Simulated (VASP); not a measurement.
**LiHPd: equation of state with r2SCAN**

LiHPd:

```
CELL_PARAMETERS angstrom
2.77947 0.00000 0.00000
0.00000 2.77947 0.00000
0.00000 0.00000 3.90432
ATOMIC_POSITIONS crystal
Pd 0.00000 0.00000 0.00000
Li 0.50000 0.50000 0.50000
H 0.50000 0.50000 0.00000
```

The cell comes from a database or a generator and needn't be the stable form of this composition.

```
Program             : VASP 6.6.1
Task                : equation of state
Functional          : r2SCAN
Potentials or basis : VASP PAW PBE potentials, release 64 (Pd, Li_sv, H)
Cutoff              : 520 eV
k mesh              : 10 × 10 × 7
Occupations         : gaussian, width 0.05 eV
Spin                : collinear spin, ferromagnetic start
Starting moments    : [0.5, 0.0, 0.0] μB
```

```
Equilibrium volume                        : 10.05 Å³/atom
Bulk modulus at fixed shape and positions : 97 GPa
Pressure derivative of the bulk modulus   : 6.7 (rough: it moves with the points fitted)
```

Energy against volume, from the lowest point:
```tsv
volume (Å³/atom)	energy (meV/atom)
9.451	12.72
9.652	5.02
9.853	1.39
10.054	0.00
10.255	1.13
10.456	4.41
10.657	9.62
```

It took 12 min on 1 thread of Intel(R) Xeon(R) 6975P-C (Granite Rapids) (shared host), peak memory 0.2 GiB.

Caveat: the cutoff is under 1.25 times the usual one of these potentials, so pressure, stress and relaxed cells hold a basis-set (Pulay) error; the cell was scaled at fixed shape and fractional positions, which overstates the stiffness of a crystal with free parameters, most of all of layers and chains; the PAW data sets were made with another functional, which shifts forces and pressure a little.
